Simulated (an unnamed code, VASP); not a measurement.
# Cross-check of ZnO (P6_3mc) between VASP and the unnamed code, part 2 of 2

One calculation is typed for both programs; each brings its own data sets. How far apart do they land? The cell is taken from a series of runs on this material, whose earlier steps may have relaxed, scaled, displaced or heated it; both programs get it as it stands.

VASP 6.6.1 and the unnamed code.

So far. Step 2 (VASP: single point, HSE06): The run ends at a pressure of 3.30 GPa, with forces up to 0.0036 eV/Å.

## 3. The unnamed code: single point, HSE06

Level of this step: the unnamed code beside VASP: Kohn-Sham DFT, plane waves, HSE06 (unnamed code).

The unnamed code runs on its PAW soft_1 files.

The same cell, functional and mesh now go to the unnamed code.

Contents of input.yaml:

```yaml
crystal:
  checkpoint: "../host.xreg.run"
basis:
  ecutwfc: 420.0
  ecutrho_ratio: 4
  xc_grid: 2
  fft_grid_basis: typed
  precision: f64
kpoints:
  mp_grid: { grid: [1, 1, 1] }
hamiltonian:
  xc: hse06
  pseudopotentials:
    kind: paw
    paw: { folder: soft_1, O: "soft_1/O.paw", Zn: "soft_1/Zn.paw" }
scf:
  max_iter: 60
  occupations: { method: fixed }
  exx: { singularity: regularized }
output:
  eigenvalues: true
checkpoint:
  write: "../edges.xreg.run"
  compress: false
  write_wavefunctions: false
  write_every: 100000
```

On the command line:

```bash
$ dft run input.yaml --threads 32 --pin off --max-ram 84787MiB --backend cuda --events-out ev --progress --plain --runs-dir out --max-vram 78GiB
```

Numbers of over 12 decimals in the logs are rounded to 6 here.

Log:

```text
crystal.checkpoint: the structure is that of <dir>, a `scf` run: its result, under hse06 at a charge of 0 e; 72 atoms read, 0 with a starting moment; no density is read with it (checkpoint.read); crystal.structure_sha256 for this input is
exact exchange: scf.exx.singularity is regularized, which has taken the periodic images of a narrow model of the exchange hole (for a point-like one, about 0.011 eV on a filled level) out of this run's free energy, stress and filled levels. What the real hole's size leaves in the energy and the pressure is not bounded here, and in a crystal of this size band gaps may be far from converged. The exchange supercell (the
Engine: dft, aarch64-unknown-linux-gnu
Pseudopotentials: kind: paw
Pseudopotential: Zn, paw, valence charge 12, recommended cutoff 420 eV (normal), soft_1/Zn.paw
Pseudopotential: O, paw, valence charge 6, recommended cutoff 420 eV (normal), soft_1/O.paw
Functional definition: HSE06
  parameter a = 0.25
  parameter omega = 0.11/bohr
  exchange = pbe_x - a*pbe_x_sr(omega) + a*exact_x_sr(omega)
  correlation = pbe_c
davidson cushion auto → on  (no smearing: the cushion is to keep the highest requested band from converging to the state above it; pin scf.eigensolver.cushion to override)
device memory: the entry about to start is reckoned to put 3.3 GiB on a device that reports 182.8 GiB free (of which the cap on the GPU budget leaves the run 78.0 GiB)
GPU FFT provider: cuFFT
GPU libraries: cuBLAS 13.8.1, cuFFT 12.4.0, cuSOLVER 12.3.2
Crystal: 72 atoms, lattice volume = 848.788 Å³
Basis set: ecut = 420 eV, 16571 PW (Γ), exchange–correlation on 144×144×144 points (8 copies of the dense FFT grid, shifted against one another)
Bands: 396, of which v1, the nominal top of the filled ones, is band 324 counted from 1 (323 counted from 0)
Symmetry: 216 space group operations
Space group: P63mc (ITA 186), of the structure as read, at distance tolerance 9.5e-5 Å
k-points: 1
Non-local potential: Zn, projectors of the file, l = 0: 2, l = 1: 2, l = 2: 3, l = 3: 1
Non-local potential: O, projectors of the file, l = 0: 2, l = 1: 2, l = 2: 1
PAW form: soft (Blöchl's): semilocal exchange-correlation on the pseudo side does not see the compensation charge
PAW frozen core: Zn, regenerated for the run's functional, and the local potential with it (the file was generated under x = pbe(κ = 0.804, μ = 0.219515), c = pbe(β = 0.066725))
PAW frozen core: O, regenerated for the run's functional, and the local potential with it (the file was generated under x = pbe(κ = 0.804, μ = 0.219515), c = pbe(β = 0.066725))
PAW one-centre angular grid: Zn, 590 points (default); XC on 64 Gauss nodes
PAW one-centre angular grid: O, 110 points (default); XC on 96 Gauss nodes
Initial density: superposition of atomic densities (chi_scale 0.1, normalization cell, long waves kept (reshape's long-wave potential 0.00 eV rms))
Initial wavefunctions: pseudopotential atomic-orbital guess
GPU buffer pool allocated for 373248 grid points (all kernels)
GPU transforms: local potential and band sums: pruned to the plane-wave sphere, on 72×72×72
Functional: x = pbe(κ = 0.804, μ = 0.219515), c = pbe(β = 0.066725), warm-up for x = pbe(κ = 0.804, μ = 0.219515) + 0.25 (exact − pbe) at short range (hse, ω = 0.207870 Å⁻¹), c = pbe(β = 0.066725); HSE06 as pw.x's `hse` composes it (authors' and Libxc's form: `xc: wpbeh`)
SCF iter   1: F=—  HF=-139939.448201 eV  |Δ(HF+E_count)|=         —  Δρ=1.14e-1  dr2=5.81e1  Hψ=1353
preconditioner: auto → none  [insulator: Δε(μ)=1.281 eV  Ē_g=13.906 eV  n_scr=242 (ndim 8)  ℏωp=32.4 eV  f_vac=0.000]
SCF iter   2: F=—  HF=-139928.301176 eV  |Δ(HF+E_count)|=    1.11e1  Δρ=3.91e-2  dr2=7.28e0  Hψ=1250
SCF iter   3: F=—  HF=-139923.854847 eV  |Δ(HF+E_count)|=    4.45e0  Δρ=1.92e-2  dr2=1.47e0  Hψ=1207
SCF iter   4: F=—  HF=-139923.908974 eV  |Δ(HF+E_count)|=   5.41e-2  Δρ=6.99e-3  dr2=4.11e-1  Hψ=1083
iter 5 solved again at ethr=4.06e-6 eV; its pass at ethr=6.35e-5 eV (dr2=2.63e-2 eV) is discarded
SCF iter   5: F=—  HF=-139923.872533 eV  |Δ(HF+E_count)|=   3.64e-2  Δρ=2.50e-3  dr2=2.61e-2  Hψ=2002
SCF iter   6: F=—  HF=-139923.902821 eV  |Δ(HF+E_count)|=   3.03e-2  Δρ=2.82e-3  dr2=3.86e-2  Hψ=1270
SCF iter   7: F=—  HF=-139923.894746 eV  |Δ(HF+E_count)|=   8.08e-3  Δρ=1.25e-3  dr2=7.57e-3  Hψ=872
SCF iter   8: F=—  HF=-139923.893037 eV  |Δ(HF+E_count)|=   1.71e-3  Δρ=2.35e-4  dr2=2.60e-4  Hψ=908
SCF iter   9: F=-139923.893003 eV  HF=-139923.893004 eV  |Δ(HF+E_count)|=   3.33e-5  Δρ=2.84e-5  dr2=2.77e-6  Hψ=1255
SCF 1 stopped early in 9 iterations: F = -139923.893003 eV  dr2 = 2.77e-6
  greatest PAW one-centre occupation: 0.987 electrons in one spin orbital (limit 2), on the Zn atom at site 69 (counted from 0), in its partial waves of l = 2
device memory: the entry about to start is reckoned to put 4.3 GiB (of the 4.5 GiB reckoned in all, the device holds 0.2 GiB already) on a device that reports 178.9 GiB free (of which the cap on the GPU budget leaves the run 77.8 GiB)
GPU FFT provider: cuFFT
GPU libraries: cuBLAS 13.8.1, cuFFT 12.4.0, cuSOLVER 12.3.2
Initial density: handed on by an earlier stage of this run
Initial wavefunctions: those handed on with the density
GPU buffer pool allocated for 373248 grid points (all kernels)
GPU transforms: local potential and band sums: pruned to the plane-wave sphere, on 72×72×72
Functional: x = pbe(κ = 0.804, μ = 0.219515) + 0.25 (exact − pbe) at short range (hse, ω = 0.207870 Å⁻¹), c = pbe(β = 0.066725); HSE06 as pw.x's `hse` composes it (authors' and Libxc's form: `xc: wpbeh`)
Exchange kernel: α = 0.2500, screened, ω = 0.2079 Å⁻¹, Gygi–Baldereschi correction, v(0) = 1005.6103 eV·Å³, q-mesh 1×1×1, nearest image of the exchange supercell L = 9.69 Å, pair-density grid 54×54×60, without the augmentation charges, whose exchange is taken in its separable form (sized by the pseudopotential files, 60×60×72 at the most), smooth part of the exact exchange by density-matrix convolution of real orbita
Frozen-core exchange: fock
[...]
preconditioner: auto → none  [insulator: Δε(μ)=2.684 eV  Ē_g=15.671 eV  n_scr=242 (ndim 8)  ℏωp=32.4 eV  f_vac=0.037]
SCF iter   2: F=—  HF=-139919.807451 eV  |Δ(HF+E_count)|=    1.15e0  Δρ=6.25e-3  dr2=1.78e-1  Hψ=2902
SCF iter   3: F=—  HF=-139920.223921 eV  |Δ(HF+E_count)|=   4.16e-1  Δρ=5.08e-3  dr2=9.39e-2  Hψ=2605
SCF iter   4: F=—  HF=-139920.215580 eV  |Δ(HF+E_count)|=   8.34e-3  Δρ=1.02e-3  dr2=5.06e-3  Hψ=2088
SCF iter   5: F=—  HF=-139920.232449 eV  |Δ(HF+E_count)|=   1.69e-2  Δρ=6.89e-4  dr2=3.38e-3  Hψ=1916
SCF iter   6: F=-139920.231474 eV  HF=-139920.231574 eV  |Δ(HF+E_count)|=   8.75e-4  Δρ=1.03e-4  dr2=4.93e-5  Hψ=1644
SCF 2 stopped early in 6 iterations: F = -139920.231474 eV  dr2 = 4.93e-5
  greatest PAW one-centre occupation: 0.989 electrons in one spin orbital (limit 2), on the Zn atom at site 69 (counted from 0), in its partial waves of l = 2
hybrid outer 1: dexx = +4.177e-1 eV, tail = 1.49e-3 eV
GPU FFT provider: cuFFT
GPU libraries: cuBLAS 13.8.1, cuFFT 12.4.0, cuSOLVER 12.3.2
GPU buffer pool allocated for 373248 grid points (all kernels)
GPU transforms: local potential and band sums: pruned to the plane-wave sphere, on 72×72×72
Exchange kernel: α = 0.2500, screened, ω = 0.2079 Å⁻¹, Gygi–Baldereschi correction, v(0) = 1005.6103 eV·Å³, q-mesh 1×1×1, nearest image of the exchange supercell L = 9.69 Å, pair-density grid 54×54×60, without the augmentation charges, whose exchange is taken in its separable form (sized by the pseudopotential files, 60×60×72 at the most), smooth part of the exact exchange by density-matrix convolution of real orbita
Frozen-core exchange: fock
SCF iter   1: F=—  HF=-139920.212852 eV  |Δ(HF+E_count)|=         —  Δρ=7.50e-5  dr2=4.99e-5  Hψ=941
preconditioner: auto → none  [insulator: Δε(μ)=2.580 eV  Ē_g=15.423 eV  n_scr=242 (ndim 8)  ℏωp=32.4 eV  f_vac=0.050]
iter 2 solved again at ethr=2.28e-10 eV; its pass at ethr=6.35e-9 eV (dr2=1.48e-6 eV) is discarded
SCF iter   2: F=—  HF=-139920.212885 eV  |Δ(HF+E_count)|=   3.29e-5  Δρ=1.99e-5  dr2=3.39e-6  Hψ=2597
SCF iter   3: F=—  HF=-139920.212904 eV  |Δ(HF+E_count)|=   1.90e-5  Δρ=1.22e-5  dr2=1.06e-6  Hψ=1501
SCF iter   4: F=-139920.212904 eV  HF=-139920.212904 eV  |Δ(HF+E_count)|=   1.55e-7  Δρ=3.02e-6  dr2=6.47e-8  Hψ=908
SCF 3 converged in 4 iterations: F = -139920.212904 eV  dr2 = 6.47e-8
hybrid outer 2: dexx = +1.940e-5 eV, tail = 5.04e-7 eV, Δε = 6.05e-3 eV (about 1.57e-4 eV left of the loop's levels)
the search or the solves at the SCF's close seem to have found levels that the self-consistency loop had missed (the run counts 1). By its estimate they hold under 1e-12 electrons; where the run keeps them, the occupations were computed again with them
hybrid SCF converged: 2 outer / 10 inner (+9 warm-up), last move |dexx| = 1.94e-5 eV, tail = 5.04e-7 eV
Stability not checked: this state was not tested for a lower state beside it, because the functional holds exact exchange (a hybrid, or Hartree-Fock), whose exchange loop this test does not read (fock_operator; see scf.lower_state_search)
Free energy (F): -139920.212900 eV
Frozen-core exchange: fock
Harris-Foulkes:  -139920.212900 eV  (|F-HF|=1.05e-8)
Internal energy: -139920.212900 eV  (E = F + TS)
E sigma→0 (E₀):  -139920.212900 eV
Fermi energy:    6.043568 eV
--- Per-component energies (eV) ---
  E_band       = -95.809773
  E_kinetic    = 11364.895566
  E_local      = -80114.229800  (includes V_loc(G=0)·N_el)
  E_nonlocal   = 31792.705320
  E_hartree    = 30290.987117
  E_xc         = -4306.071754
  E_vxc        = -4061.635777  (∫ρ·V_xc dr)
  E_exx        = -2211.594781  (= α·E_x^exact, valence–valence)
  E_paw        = -73262.113171  (= ΣΔE_a)
  E_vpaw       = -15236.345637  (= ΣTr[D̂ρ^β])
  E_aug_tail   = 0.020763  (compensation charges beyond the density's cutoff)
  E_ewald      = -53496.916506
  E_core_change = 22.104345  (= ΣΔE_core)
  E_smearing   = -0.000000  (= −TS)
  E_closure    = -0.000000  (closes the sum)
  Σ components = -139920.212900   (vs F -139920.212900, Δ=0.00e0)
--- Band table (eV) ---
  k-point 0: bands = ["-13.4748", "-13.0947", "-13.0947", "-12.9565", "-12.9565", "-12.9565", "-12.9565", "-12.9565", "-12.9565", "-12.7288", "-12.7288", "-12.7288", "-12.7288", "-12.7288", "-12.7288"
```

It took 6.6 s on 1 × NVIDIA GB200 (shared by up to 2 runs) with 32 threads of Arm Neoverse V2, shared host; peak memory 1.6 GiB.

In the SCF lines HF is the Harris–Foulkes energy and dr2 the Hartree energy of the density residual, in eV; the loop may stop once dr2 is under the threshold and the program's other checks hold. Hψ counts applications of the Hamiltonian.

## 4. Differences

Known differences besides the potentials themselves: exact exchange at q = 0 is treated differently, which shows on coarse meshes; VASP keeps PBE cores, the unnamed code makes them for the functional; fixed occupations in the unnamed code, narrow Gaussian smearing in VASP; the cutoff is 420 eV in the unnamed code and 520 eV in VASP (PREC = Accurate, projectors in real space); VASP takes a coarser grid for exact exchange (PRECFOCK = Fast). Total energies have different zeros and are not compared.

The two programs side by side:

```tsv
quantity	unnamed code	VASP	difference
gap on the k mesh (eV)	2.581	2.543	+0.038
```

A gap on the mesh is an upper bound, since the band edges may lie between its points.

## 5. Outcome

- difference in gap on the k mesh (single point, HSE06): 0.038 eV

In words: The difference in gap on the k mesh is 0.038 eV (single point, HSE06), within the 0.08 eV picked in this series as the mark of a large difference. Such differences can come from data sets, numerical settings and the points named under the comparisons, not from the functional's error against experiment.

[Lines on the potential files, build, host, timing and source positions are cut from VASP's logs without a mark.]

[Logs are printed without paths, hosts, clocks, repeated set-up lines and the standing remarks that a program may print on its own settings, such as how far it seeks lower states.]

[Hosts, paths, dates, database ids (printed as entryN), source tags and the programs' standing remarks are cut or masked in the printed files.]

[VASP runs that did not converge can be left out without a line of their own.]
